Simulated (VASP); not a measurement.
# HfOs in VASP: notebook

HfOs is run at these levels: PBEsol; tasks: single point.

All numbers are computed with VASP 6.6.1; they aren't measurements. Logs are shortened: lines on timing, memory, paths and dates and some standing lists are left out, and cuts for length are marked.

## (1) The cell of the first run

It takes space group P4/mmm (No. 123, tetragonal). The conventional cell has a = 3.304 Å, b = 3.304 Å, c = 3.239 Å, α = 90.00°, β = 90.00°, γ = 90.00°. Hf (site symmetry 4/mmm) has 8 Os at 2.84 Å and 6 Hf at 3.24 to 3.30 Å within 3.7 Å. Os (site symmetry 4/mmm) has 8 Hf at 2.84 Å and 6 Os at 3.24 to 3.30 Å within 3.7 Å.

## (2) Single point, PBEsol (equal xx and yy strain of +2 %)

Input file INCAR:

```
SYSTEM = HfOs
  ALGO = Normal
  EDIFF = 1E-6
  ENCUT = 520
  GGA = PS
  ISIF = 2
  ISMEAR = -1
  LASPH = .True.
  LCHARG = .False.
  LREAL = .False.
  LWAVE = .False.
  NBANDS = 16
  NELM = 80
  PREC = Accurate
  SIGMA = 0.05
```

Input file KPOINTS:

```
k-points
0
Gamma
  10 10 10
  0 0 0
```

Input file POSCAR:

```
HfOs
1.0
    3.3037800000      0.0000000000      0.0000000000
    0.0000000000      3.3037800000      0.0000000000
    0.0000000000      0.0000000000      3.2390000000
Hf Os
1 1
Direct
    0.0000000000      0.0000000000      0.0000000000
    0.5000000000      0.5000000000      0.5000000000
```

Potentials or basis: VASP PAW PBE potentials, release 64 (Hf_pv, Os).

Run with:

```
$ cat potpaw_PBE.64/Hf_pv/POTCAR potpaw_PBE.64/Os/POTCAR > POTCAR
$ mpirun -np 1 vasp_std > vasp.out
```

OUTCAR:

```text
SYSTEM = HfOs
   EDIFF = 1E-6
   ENCUT = 520
   GGA = PS
   ISIF = 2
   ISMEAR = -1
   LASPH = .True.
   LREAL = .False.
   NELM = 80
   PREC = Accurate

 ion  position               nearest neighbor table
   1  0.000  0.000  0.000-   2 2.84   2 2.84   2 2.84   2 2.84   2 2.84   2 2.84   2 2.84   2 2.84

   2  0.500  0.500  0.500-   1 2.84   1 2.84   1 2.84   1 2.84   1 2.84   1 2.84   1 2.84   1 2.84

  LATTYP: Found a simple tetragonal cell.
 ALAT       =     3.3037800000
 C/A-ratio  =     0.9803921569

  Lattice vectors:

 A1 = (   3.3037800000,   0.0000000000,   0.0000000000)
 A2 = (   0.0000000000,   3.3037800000,   0.0000000000)
 A3 = (   0.0000000000,   0.0000000000,   3.2390000000)

Analysis of symmetry for initial positions (statically):
=====================================================================
 Subroutine PRICEL returns:
 Original cell was already a primitive cell.

 Routine SETGRP: Setting up the symmetry group for a
 simple tetragonal supercell.

 Subroutine GETGRP returns: Found 16 space group operations
 (whereof 16 operations were pure point group operations)
 out of a pool of 16 trial point group operations.

The static configuration has the point symmetry D_4h.

Analysis of symmetry for dynamics (positions and initial velocities):
=====================================================================
 Subroutine PRICEL returns:
 Original cell was already a primitive cell.

 Routine SETGRP: Setting up the symmetry group for a
 simple tetragonal supercell.

 Subroutine GETGRP returns: Found 16 space group operations
 (whereof 16 operations were pure point group operations)
 out of a pool of 16 trial point group operations.

The dynamic configuration has the point symmetry D_4h.

 Subroutine INISYM returns: Found 16 space group operations
 (whereof 16 operations are pure point group operations),
 and found     1 'primitive' translations

----------------------------------------------------------------------------------------

                                     Primitive cell

  volume of cell :      35.3536

  direct lattice vectors                    reciprocal lattice vectors
     3.303780000  0.000000000  0.000000000     0.302683593  0.000000000  0.000000000
     0.000000000  3.303780000  0.000000000     0.000000000  0.302683593  0.000000000
     0.000000000  0.000000000  3.239000000     0.000000000  0.000000000  0.308737265

  length of vectors
     3.303780000  3.303780000  3.239000000     0.302683593  0.302683593  0.308737265

  position of ions in fractional coordinates (direct lattice)
[... 79 lines left out ...]
   EDIFF  = 0.1E-05   stopping-criterion for ELM
   LREAL  =      F    real-space projection
   EDIFFG = 0.1E-04   stopping-criterion for IOM
   NSW    =      0    number of steps for IOM
   IBRION =     -1    ionic relax: 0-MD 1-quasi-New 2-CG
   NFREE  =      0    steps in history (QN), initial steepest desc. (CG)
   ISIF   =      2    stress and relaxation
   ISYM   =      2    0-nonsym 1-usesym 2-fastsym
   POTIM  = 0.5000    time-step for ionic-motion
   TEBEG  =    0.0;   TEEND  =   0.0 temperature during run
   PSTRESS=    0.0 pullay stress
   NELECT =      18.0000    total number of electrons
   NUPDOWN=      -1.0000    fix difference up-down
   EMIN   =  10.00;   EMAX   =-10.00  energy-range for DOS
   EFERMI =   0.00;   METHOD = LEGACY
   ISMEAR =    -1;   SIGMA  =   0.05  broadening in eV -4-tet -1-fermi 0-gaus
   EFERMI_NEDOS =   21; number of points for ismear=-14 and -15
   IALGO  =     38    algorithm
   IMIX   =      4    mixing-type and parameters
     AMIX     =   0.40;   BMIX     =  1.00
     AMIX_MAG =   1.60;   BMIX_MAG =  1.00
  volume/ion in A,a.u.               =      17.68       119.29
  Fermi-wavevector in a.u.,A,eV,Ry     =   1.307238  2.470321 23.250598  1.708871
  Thomas-Fermi vector in A             =   2.437986
   LORBIT       =      0    0 simple, 1 ext, 2 COOP (PROOUT), +10 PAW based schemes
   GGA     = PS    functional components
   LHFCALC =     F    Hartree Fock is set to
   AEXX    =    0.0000 exact exchange contribution
   IVDW    =     0    specifies the selected vdW correction
   LEPSILON=     F    determine dielectric tensor
   LRPA    =     F    only Hartree local field effects (RPA)
 non-spin polarized calculation
  energy-cutoff  :      520.00
  volume of cell :       35.35
 maximum number of plane-waves:       976
 NGX is ok and might be reduce to    28
   NGX = 13   NGY = 13   NGZ = 13

 number of electron      18.0000000 magnetization

 Free energy of the ion-electron system (eV)
  ---------------------------------------------------
  ext. energy  EPLUGINS =         0.00000000
  ---------------------------------------------------
  free energy    TOTEN  =       -24.05436963 eV

  energy without entropy =      -24.05100979  energy(sigma->0) =      -24.05268971

 E-fermi :   6.6050     XC(G=0): -12.6656

 val. band max:        6.5885156862   @ k =   0.4000   0.1000   0.5000
 cond. band min:       6.6548337176   @ k =   0.1000   0.0000   0.4000
 fundamental gap:      0.0663180314
 Fermi energy:         6.6049967645

 k-point     1 :       0.0000    0.0000    0.0000
  band No.  band energies     occupation
      1     -23.8677      2.00000
      2     -23.8677      2.00000
      3     -23.8464      2.00000
      4      -2.2764      2.00000
      5       1.4756      2.00000
      6       1.5295      2.00000
[... 433 lines left out ...]
      3     -23.8608      2.00000
      4      -1.2432      2.00000
      5       2.0029      2.00000
      6       2.1855      2.00000
[... 8 lines left out ...]
     15      13.0295      0.00000
     16      16.8849      0.00000

 [... further k-points ...]

------------------------ aborting loop because EDIFF is reached ----------------------------------------

  FORCE on cell =-STRESS in cart. coord.  units (eV):
  Direction    XX          YY          ZZ          XY          YZ          ZX
  --------------------------------------------------------------------------------------
  -------------------------------------------------------------------------------------
  Total       -3.1749465     -3.1749465     -1.9740700      0.0000000      0.0000000     -0.0000000
  in kB     -143.8844299   -143.8844299    -89.4622752      0.0000000      0.0000000     -0.0000000
  external PRESSURE =    -125.7437117 kB  Pullay stress =       0.0000000 kB

 VOLUME and BASIS-vectors are now :
 -----------------------------------------------------------------------------
  energy-cutoff  :      520.00
  volume of cell :       35.35
      direct lattice vectors                 reciprocal lattice vectors
     3.303780000  0.000000000  0.000000000     0.302683593  0.000000000  0.000000000
     0.000000000  3.303780000  0.000000000     0.000000000  0.302683593  0.000000000
     0.000000000  0.000000000  3.239000000     0.000000000  0.000000000  0.308737265

 POSITION                                       TOTAL-FORCE (eV/Angst)
 -----------------------------------------------------------------------------------
      0.00000      0.00000      0.00000         0.000000      0.000000      0.000000
      1.65189      1.65189      1.61950         0.000000      0.000000      0.000000
 -----------------------------------------------------------------------------------
    total drift:                               -0.000000      0.000000      0.000000

  FREE ENERGIE OF THE ION-ELECTRON SYSTEM (eV)
  ---------------------------------------------------
  free  energy   TOTEN  =       -24.0543696300 eV

  energy  without entropy=      -24.0510097907  energy(sigma->0) =      -24.05268971
```

It took 21 s on 1 thread of Intel Xeon 6975P-C (Granite Rapids), shared host; peak memory 0.21 GiB.

Results:

* Free energy: -24.0544 eV
* Pressure: -12.6 GPa
* Band gap on the k mesh: zero (bands 9 and 10 overlap by 1.51 eV)

Stress tensor (GPa, compression positive):
```
-14.39   0.00   0.00
  0.00 -14.39   0.00
  0.00   0.00  -8.95
```

Levels at points of the mesh, in eV from the Fermi level:
| k point | band 7 | band 8 | band 9 | band 10 | band 11 | band 12 |
| --- | --- | --- | --- | --- | --- | --- |
| (0.00, 0.00, 0.00) | -1.69 | -1.49 | -1.49 | 2.20 | 2.49 | 5.73 |
| (0.50, 0.00, 0.00) | -1.81 | -1.66 | -0.91 | -0.67 | 0.75 | 1.24 |
| (0.50, 0.50, 0.00) | -3.09 | 0.31 | 0.38 | 0.58 | 0.58 | 2.86 |
| (0.00, 0.00, 0.50) | -1.82 | -1.82 | -0.80 | -0.78 | 1.12 | 1.17 |
| (0.50, 0.00, 0.50) | -3.30 | 0.35 | 0.73 | 0.73 | 0.73 | 3.21 |
| (0.50, 0.50, 0.50) | -2.05 | -2.05 | -1.91 | 0.41 | 0.56 | 3.87 |

Caveat: the cell differs from its parent crystal (equal xx and yy strain of +2 %); the pressure is far from zero, so the cell isn’t at rest at this level; the potentials were made for another functional, which shifts forces and pressure; spin-orbit coupling is left out, which moves the levels of the heavy elements.

## (3) Single point, PBEsol (equal xx and yy strain of -2 %)

Input file INCAR:

```
SYSTEM = HfOs
PREC = Accurate
ENCUT = 520
EDIFF = 1E-6
ISMEAR = -1
SIGMA = 0.05
LREAL = .False.
LASPH = .True.
NELM = 80
ALGO = Normal
ISIF = 2
LWAVE = .False.
LCHARG = .False.
GGA = PS
NBANDS = 16
```

Input file KPOINTS:

```
Automatic mesh
0
Gamma
  10 10 10
  0 0 0
```

Input file POSCAR:

```
HfOs
1.0
    3.1742200000      0.0000000000      0.0000000000
    0.0000000000      3.1742200000      0.0000000000
    0.0000000000      0.0000000000      3.2390000000
Hf Os
1 1
Direct
    0.0000000000      0.0000000000      0.0000000000
    0.5000000000      0.5000000000      0.5000000000
```

Potentials or basis: VASP PAW PBE potentials, release 64 (Hf_pv, Os).

Run with:

```
$ cat potpaw_PBE.64/Hf_pv/POTCAR potpaw_PBE.64/Os/POTCAR > POTCAR
$ mpirun -np 1 vasp_std > vasp.out
```

OUTCAR:

```text
SYSTEM = HfOs
   PREC = Accurate
   ENCUT = 520
   EDIFF = 1E-6
   ISMEAR = -1
   LREAL = .False.
   LASPH = .True.
   NELM = 80
   ISIF = 2
   GGA = PS

 ion  position               nearest neighbor table
   1  0.000  0.000  0.000-   2 2.77   2 2.77   2 2.77   2 2.77   2 2.77   2 2.77   2 2.77   2 2.77

   2  0.500  0.500  0.500-   1 2.77   1 2.77   1 2.77   1 2.77   1 2.77   1 2.77   1 2.77   1 2.77

  LATTYP: Found a simple tetragonal cell.
 ALAT       =     3.1742200000
 C/A-ratio  =     1.0204081633

  Lattice vectors:

 A1 = (   3.1742200000,   0.0000000000,   0.0000000000)
 A2 = (   0.0000000000,   3.1742200000,   0.0000000000)
 A3 = (   0.0000000000,   0.0000000000,   3.2390000000)

Analysis of symmetry for initial positions (statically):
=====================================================================
 Subroutine PRICEL returns:
 Original cell was already a primitive cell.

 Routine SETGRP: Setting up the symmetry group for a
 simple tetragonal supercell.

 Subroutine GETGRP returns: Found 16 space group operations
 (whereof 16 operations were pure point group operations)
 out of a pool of 16 trial point group operations.

The static configuration has the point symmetry D_4h.

Analysis of symmetry for dynamics (positions and initial velocities):
=====================================================================
 Subroutine PRICEL returns:
 Original cell was already a primitive cell.

 Routine SETGRP: Setting up the symmetry group for a
 simple tetragonal supercell.

 Subroutine GETGRP returns: Found 16 space group operations
 (whereof 16 operations were pure point group operations)
 out of a pool of 16 trial point group operations.

The dynamic configuration has the point symmetry D_4h.

 Subroutine INISYM returns: Found 16 space group operations
 (whereof 16 operations are pure point group operations),
 and found     1 'primitive' translations

----------------------------------------------------------------------------------------
[... 113 lines left out ...]
     AMIX_MAG =   1.60;   BMIX_MAG =  1.00
  volume/ion in A,a.u.               =      16.32       110.12
  Fermi-wavevector in a.u.,A,eV,Ry     =   1.342571  2.537092 24.524467  1.802497
  Thomas-Fermi vector in A             =   2.470714
   LORBIT       =      0    0 simple, 1 ext, 2 COOP (PROOUT), +10 PAW based schemes
   GGA     = PS    functional components
   LHFCALC =     F    Hartree Fock is set to
   AEXX    =    0.0000 exact exchange contribution
   IVDW    =     0    specifies the selected vdW correction
   LEPSILON=     F    determine dielectric tensor
   LRPA    =     F    only Hartree local field effects (RPA)
 non-spin polarized calculation
  energy-cutoff  :      520.00
  volume of cell :       32.64
 maximum number of plane-waves:       912
 NGX is ok and might be reduce to    24
   NGX = 11   NGY = 11   NGZ = 13

 number of electron      17.9999999 magnetization

 Free energy of the ion-electron system (eV)
  ---------------------------------------------------
  ext. energy  EPLUGINS =         0.00000000
  ---------------------------------------------------
  free energy    TOTEN  =       -24.12466919 eV

  energy without entropy =      -24.12206085  energy(sigma->0) =      -24.12336502

 E-fermi :   7.4096     XC(G=0): -13.0856

 val. band max:        7.3712960174   @ k =   0.1000   0.1000   0.5000
 cond. band min:       7.4133886785   @ k =   0.5000   0.1000   0.1000
 fundamental gap:      0.0420926611
 Fermi energy:         7.4096013202

 k-point     1 :       0.0000    0.0000    0.0000
  band No.  band energies     occupation
      1     -22.8174      2.00000
      2     -22.7916      2.00000
      3     -22.7916      2.00000
      4      -1.8974      2.00000
      5       1.6902      2.00000
      6       1.7524      2.00000
[... 433 lines left out ...]
      3     -22.7825      2.00000
      4      -0.7544      2.00000
      5       2.2690      2.00000
      6       2.5529      2.00000
[... 8 lines left out ...]
     15      14.5399      0.00000
     16      18.3380      0.00000

 [... further k-points ...]

------------------------ aborting loop because EDIFF is reached ----------------------------------------

  FORCE on cell =-STRESS in cart. coord.  units (eV):
  Direction    XX          YY          ZZ          XY          YZ          ZX
  --------------------------------------------------------------------------------------
  -------------------------------------------------------------------------------------
  Total        1.5461594      1.5461594      0.2212163      0.0000000     -0.0000000      0.0000000
  in kB       75.9066529     75.9066529     10.8603211      0.0000000     -0.0000000      0.0000000
  external PRESSURE =      54.2245423 kB  Pullay stress =       0.0000000 kB

 VOLUME and BASIS-vectors are now :
 -----------------------------------------------------------------------------
  energy-cutoff  :      520.00
  volume of cell :       32.64
      direct lattice vectors                 reciprocal lattice vectors
     3.174220000  0.000000000  0.000000000     0.315038025  0.000000000  0.000000000
     0.000000000  3.174220000  0.000000000     0.000000000  0.315038025  0.000000000
     0.000000000  0.000000000  3.239000000     0.000000000  0.000000000  0.308737265

 POSITION                                       TOTAL-FORCE (eV/Angst)
 -----------------------------------------------------------------------------------
      0.00000      0.00000      0.00000         0.000000      0.000000      0.000000
      1.58711      1.58711      1.61950         0.000000      0.000000      0.000000
 -----------------------------------------------------------------------------------
    total drift:                                0.000000      0.000000     -0.000000

  FREE ENERGIE OF THE ION-ELECTRON SYSTEM (eV)
  ---------------------------------------------------
  free  energy   TOTEN  =       -24.1246691906 eV

  energy  without entropy=      -24.1220608482  energy(sigma->0) =      -24.12336502
```

OSZICAR:

```text
N       E                     dE             d eps       ncg     rms          rms(c)
DAV:   1     0.685918353171E+02    0.68592E+02   -0.92722E+03  4032   0.108E+03
DAV:   2    -0.220337912431E+02   -0.90626E+02   -0.82061E+02  4800   0.287E+02
DAV:   3    -0.250675873266E+02   -0.30338E+01   -0.29822E+01  5104   0.394E+01
DAV:   4    -0.250932979215E+02   -0.25711E-01   -0.25705E-01  4856   0.428E+00
DAV:   5    -0.250936258307E+02   -0.32791E-03   -0.32790E-03  5216   0.402E-01    0.736E+01
DAV:   6    -0.243870850593E+02    0.70654E+00   -0.10117E+00  5480   0.729E+00    0.391E+01
DAV:   7    -0.242228920678E+02    0.16419E+00   -0.87180E-01  5248   0.669E+00    0.129E+01
DAV:   8    -0.241286817351E+02    0.94210E-01   -0.29892E-01  5360   0.430E+00    0.165E+00
DAV:   9    -0.241247514581E+02    0.39303E-02   -0.25575E-02  5200   0.126E+00    0.884E-01
DAV:  10    -0.241246678052E+02    0.83653E-04   -0.43829E-04  5032   0.167E-01    0.728E-02
DAV:  11    -0.241246701651E+02   -0.23598E-05   -0.12857E-05  5296   0.312E-02    0.133E-01
DAV:  12    -0.241246691906E+02    0.97449E-06   -0.62552E-06  5512   0.186E-02
   1 F= -.24124669E+02 E0= -.24123365E+02  d E =-.260834E-02
```

stdout:

```text
POSCAR found type information on POSCAR HfOs
 POSCAR found :  2 types and       2 ions
 scaLAPACK will be used
 -----------------------------------------------------------------------------
|                                                                             |
|                                                                             |
|     You enforced a specific xc type in the INCAR file but a different       |
|     I HOPE YOU KNOW WHAT YOU ARE DOING!                                     |
|                                                                             |
 -----------------------------------------------------------------------------

 LDA part: xc-table for (Slater+PW92), standard interpolation
 POSCAR, INCAR and KPOINTS ok, starting setup
 FFT: planning ... GRIDC
 FFT: planning ... GRID_SOFT
 FFT: planning ... GRID
 WAVECAR not read
 entering main loop
```

It took 14 s on 1 thread of Intel Xeon 6975P-C (Granite Rapids), shared host; peak memory 0.19 GiB.

What came out:

| Property | Result |
| --- | --- |
| Free energy | -24.1247 eV |
| Pressure | 5.4 GPa |
| Band gap on the k mesh | zero (bands 9 and 10 overlap by 1.67 eV) |

Stress tensor (GPa, compression positive):
```
7.59 0.00 0.00
0.00 7.59 0.00
0.00 0.00 1.09
```

Caveat: the cell differs from its parent crystal (equal xx and yy strain of -2 %); the pressure is far from zero, so the cell isn’t at rest at this level; the potentials were made for another functional, which shifts forces and pressure; spin-orbit coupling is left out, which moves the levels of the heavy elements.

## (4) Single point, PBEsol (equal xx and yy strain of -1 %)

Input file INCAR:

```
SYSTEM = HfOs
ALGO = Normal ; EDIFF = 1E-7
ENCUT = 520 ; GGA = PS
ISIF = 2 ; ISMEAR = -1
LASPH = .True. ; LCHARG = .False.
LREAL = .False. ; LWAVE = .False.
NBANDS = 16 ; NELM = 100
PREC = Accurate ; SIGMA = 0.05
```

Input file KPOINTS:

```
k-points
0
Gamma
  10 10 10
  0 0 0
```

Input file POSCAR:

```
HfOs
1.0
    3.2066100000      0.0000000000      0.0000000000
    0.0000000000      3.2066100000      0.0000000000
    0.0000000000      0.0000000000      3.2390000000
Hf Os
1 1
Direct
    0.0000000000      0.0000000000      0.0000000000
    0.5000000000      0.5000000000      0.5000000000
```

Run with:

```
$ cat potpaw_PBE.64/Hf_pv/POTCAR potpaw_PBE.64/Os/POTCAR > POTCAR
$ mpirun -np 1 vasp_std > vasp.out
```

Wall time 15 s (1 thread of Intel Xeon 6975P-C (Granite Rapids), shared host); peak memory 0.19 GiB.

Results (log left out):

```
Free energy            : -24.1431 eV
Pressure               : 0.2 GPa
Band gap on the k mesh : zero (bands 9 and 10 overlap by 1.51 eV)
```

Stress tensor (GPa, compression positive):
```
 1.20  0.00  0.00
 0.00  1.20  0.00
 0.00  0.00 -1.86
```

Levels at points of the mesh, in eV from the Fermi level:
```tsv
k point	band 6	band 7	band 8	band 9	band 10	band 11	band 12	band 13
(0.00, 0.00, 0.00)	-5.52	-1.70	-1.70	-1.60	2.42	2.57	6.16	6.18
(0.50, 0.00, 0.00)	-3.75	-1.91	-1.83	-1.04	-0.75	1.11	1.22	1.35
(0.50, 0.50, 0.00)	-3.58	-3.58	0.54	0.75	0.92	0.92	3.44	6.27
(0.00, 0.00, 0.50)	-3.77	-1.82	-1.82	-1.10	-0.69	0.91	1.39	1.39
(0.50, 0.00, 0.50)	-3.47	-3.46	0.42	0.65	0.84	0.84	3.24	6.17
(0.50, 0.50, 0.50)	-3.27	-2.21	-2.13	-2.13	0.54	0.63	4.28	6.37
```

Caveat: the cell differs from its parent crystal (equal xx and yy strain of -1 %); the PAW data sets were made with another functional, which shifts forces and pressure a little; spin-orbit coupling is left out, which moves the levels of the heavy elements.

(Part 1 of 2 ends here.)
